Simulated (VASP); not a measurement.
# NbAu2 (P6/mmm) in VASP: notebook, part 2 of 2

VASP 6.6.1. The steps go on from the part before.

## Step 3: Single point, PBEsol

This run uses another cell than the first one, of 16.02 Å³/atom.

Contents of INCAR:

```
ALGO = Normal
EDIFF = 1E-6
ENCUT = 520
GGA = PS
ISIF = 2
ISMEAR = -1
LASPH = T
LCHARG = T
LELF = T
LREAL = F
LVHAR = T
LWAVE = F
NBANDS = 24
NELM = 80
PREC = Accurate
SIGMA = 0.15
```

Contents of KPOINTS:

```
k-points
0
Gamma
  7 7 11
```

Contents of POSCAR:

```
NbAu2
1.0
    4.5476950651      0.0000000000      0.0000000000
   -2.2738475325      3.9384193451      0.0000000000
    0.0000000000      0.0000000000      2.6832387369
Nb Au
1 2
Direct
    0.0000000000      0.0000000000      0.0000000000
    0.3333333333      0.6666666667      0.5000000000
    0.6666666667      0.3333333333      0.5000000000
```

Potentials or basis: VASP PAW PBE potentials, release 64 (Nb_sv, Au).

On the command line:

```bash
$ cat potpaw_PBE.64/Nb_sv/POTCAR potpaw_PBE.64/Au/POTCAR > POTCAR
$ mpirun -np 1 vasp_std > vasp.out
```

OUTCAR:

```text
EDIFF = 1E-6
   ENCUT = 520
   GGA = PS
   ISIF = 2
   ISMEAR = -1
   LASPH = T
   LREAL = F
   NELM = 80
   PREC = Accurate

 ion  position               nearest neighbor table
   1  0.000  0.000  0.000-   2 2.95   2 2.95   3 2.95   3 2.95   2 2.95   3 2.95   2 2.95   3 2.95
                             3 2.95   3 2.95   2 2.95   2 2.95
   2  0.333  0.667  0.500-   3 2.63   3 2.63   3 2.63   1 2.95   1 2.95   1 2.95   1 2.95   1 2.95
                             1 2.95
   3  0.667  0.333  0.500-   2 2.63   2 2.63   2 2.63   1 2.95   1 2.95   1 2.95   1 2.95   1 2.95
                             1 2.95

  LATTYP: Found a hexagonal cell.
 ALAT       =     4.5476950651
 C/A-ratio  =     0.5900216920

  Lattice vectors:

 A1 = (   4.5476950651,   0.0000000000,   0.0000000000)
 A2 = (  -2.2738475325,   3.9384193451,   0.0000000000)
 A3 = (   0.0000000000,   0.0000000000,   2.6832387369)

Analysis of symmetry for initial positions (statically):
=====================================================================
 Subroutine PRICEL returns:
 Original cell was already a primitive cell.

 Routine SETGRP: Setting up the symmetry group for a
 hexagonal supercell.

 Subroutine GETGRP returns: Found 24 space group operations
 (whereof 24 operations were pure point group operations)
 out of a pool of 24 trial point group operations.

The static configuration has the point symmetry D_6h.

Analysis of symmetry for dynamics (positions and initial velocities):
=====================================================================
 Subroutine PRICEL returns:
 Original cell was already a primitive cell.

 Routine SETGRP: Setting up the symmetry group for a
 hexagonal supercell.

 Subroutine GETGRP returns: Found 24 space group operations
 (whereof 24 operations were pure point group operations)
 out of a pool of 24 trial point group operations.
[... 117 lines left out ...]
   EFERMI =   0.00;   METHOD = LEGACY
   ISMEAR =    -1;   SIGMA  =   0.15  broadening in eV -4-tet -1-fermi 0-gaus
   EFERMI_NEDOS =   21; number of points for ismear=-14 and -15
   IALGO  =     38    algorithm
   IMIX   =      4    mixing-type and parameters
     AMIX     =   0.40;   BMIX     =  1.00
     AMIX_MAG =   1.60;   BMIX_MAG =  1.00
  volume/ion in A,a.u.               =      16.02       108.11
  Fermi-wavevector in a.u.,A,eV,Ry     =   1.472900  2.783378 29.516954  2.169435
  Thomas-Fermi vector in A             =   2.587859
   LORBIT       =      0    0 simple, 1 ext, 2 COOP (PROOUT), +10 PAW based schemes
   GGA     = PS    functional components
   LHFCALC =     F    Hartree Fock is set to
   AEXX    =    0.0000 exact exchange contribution
   IVDW    =     0    specifies the selected vdW correction
   LEPSILON=     F    determine dielectric tensor
   LRPA    =     F    only Hartree local field effects (RPA)
 non-spin polarized calculation
  energy-cutoff  :      520.00
  volume of cell :       48.06
 maximum number of plane-waves:      1318
 NGX is ok and might be reduce to    36
   NGX = 17   NGY = 17   NGZ =  9

 number of electron      35.0000003 magnetization

 Free energy of the ion-electron system (eV)
  ---------------------------------------------------
  ext. energy  EPLUGINS =         0.00000000
  ---------------------------------------------------
  free energy    TOTEN  =       -19.37221335 eV

  energy without entropy =      -19.30900626  energy(sigma->0) =      -19.34060980

 E-fermi :  11.9737     XC(G=0): -13.2748

 val. band max:       11.9427904861   @ k =   0.2857   0.1429   0.4545
 cond. band min:      12.0655432516   @ k =   0.2857   0.2857   0.3636
 fundamental gap:      0.1227527655
 Fermi energy:        11.9736596757

 k-point     1 :       0.0000    0.0000    0.0000
  band No.  band energies     occupation
      1     -43.4821      2.00000
      2     -19.6577      2.00000
      3     -19.6577      2.00000
      4     -18.5816      2.00000
      5       1.6487      2.00000
      6       4.1502      2.00000
[... 637 lines left out ...]
     23      21.4316      0.00000
     24      21.8467      0.00000

 [... further k-points ...]

------------------------ aborting loop because EDIFF is reached ----------------------------------------

  FORCE on cell =-STRESS in cart. coord.  units (eV):
  Direction    XX          YY          ZZ          XY          YZ          ZX
  --------------------------------------------------------------------------------------
  -------------------------------------------------------------------------------------
  Total        3.2752662      3.2752660      3.3240486      0.0000000      0.0000000      0.0000000
  in kB      109.1904305    109.1904244    110.8167307      0.0000000      0.0000000      0.0000000
  external PRESSURE =     109.7325286 kB  Pullay stress =       0.0000000 kB

 VOLUME and BASIS-vectors are now :
 -----------------------------------------------------------------------------
  energy-cutoff  :      520.00
  volume of cell :       48.06
      direct lattice vectors                 reciprocal lattice vectors
     4.547695065  0.000000000  0.000000000     0.219891612  0.126954485  0.000000000
    -2.273847533  3.938419345  0.000000000     0.000000000  0.253908970  0.000000000
     0.000000000  0.000000000  2.683238737     0.000000000  0.000000000  0.372683946

 POSITION                                       TOTAL-FORCE (eV/Angst)
 -----------------------------------------------------------------------------------
      0.00000      0.00000      0.00000        -0.000000      0.000000      0.000000
     -0.00000      2.62561      1.34162         0.000000      0.000000     -0.000000
      2.27385      1.31281      1.34162        -0.000000      0.000000      0.000000
 -----------------------------------------------------------------------------------
    total drift:                                0.000000      0.000000     -0.000000

  FREE ENERGIE OF THE ION-ELECTRON SYSTEM (eV)
  ---------------------------------------------------
  free  energy   TOTEN  =       -19.3722133453 eV

  energy  without entropy=      -19.3090062571  energy(sigma->0) =      -19.34060980
```

OSZICAR:

```text
N       E                     dE             d eps       ncg     rms          rms(c)
DAV:   1     0.292742235378E+03    0.29274E+03   -0.18582E+04  2304   0.146E+03
DAV:   2    -0.101496676029E+02   -0.30289E+03   -0.29221E+03  2712   0.439E+02
DAV:   3    -0.211529617018E+02   -0.11003E+02   -0.10728E+02  3632   0.737E+01
DAV:   4    -0.215133919654E+02   -0.36043E+00   -0.35928E+00  3072   0.121E+01
DAV:   5    -0.215238347873E+02   -0.10443E-01   -0.10438E-01  3528   0.189E+00    0.176E+01
DAV:   6    -0.197232807919E+02    0.18006E+01   -0.57690E+00  2520   0.199E+01    0.110E+01
DAV:   7    -0.194349818462E+02    0.28830E+00   -0.10626E+00  3072   0.933E+00    0.504E+00
DAV:   8    -0.193774272917E+02    0.57555E-01   -0.21100E-01  2656   0.364E+00    0.231E+00
DAV:   9    -0.193732918194E+02    0.41355E-02   -0.27659E-02  2984   0.134E+00    0.493E-01
DAV:  10    -0.193722072520E+02    0.10846E-02   -0.28905E-03  3064   0.498E-01    0.977E-02
DAV:  11    -0.193722149788E+02   -0.77268E-05   -0.18966E-04  2944   0.960E-02    0.226E-02
DAV:  12    -0.193722135317E+02    0.14471E-05   -0.16431E-05  3376   0.342E-02    0.155E-02
DAV:  13    -0.193722133453E+02    0.18633E-06   -0.87485E-07  1832   0.102E-02
   1 F= -.19372213E+02 E0= -.19340610E+02  d E =-.632071E-01
```

stdout:

```text
POSCAR found type information on POSCAR NbAu
 POSCAR found :  2 types and       3 ions
 scaLAPACK will be used
 -----------------------------------------------------------------------------
|                                                                             |
|                                                                             |
|     You enforced a specific xc type in the INCAR file but a different       |
|     I HOPE YOU KNOW WHAT YOU ARE DOING!                                     |
|                                                                             |
 -----------------------------------------------------------------------------

 LDA part: xc-table for (Slater+PW92), standard interpolation
 POSCAR, INCAR and KPOINTS ok, starting setup
 FFT: planning ... GRIDC
 FFT: planning ... GRID_SOFT
 FFT: planning ... GRID
 WAVECAR not read
 entering main loop
```

Wall time 66 s (1 thread of AMD EPYC 7R13, shared host); peak memory 0.17 GiB.

Results:

```yaml
Free_energy: -19.3722 eV
Pressure: 11.0 GPa
Band_gap_on_the_k_mesh: zero (an odd number of electrons rules out a gap without spin polarisation)
```

Caveat: the cell stands under pressure; the PAW data sets were made with another functional, which shifts forces and pressure a little; spin-orbit coupling is left out, which moves the levels of the heavy elements.
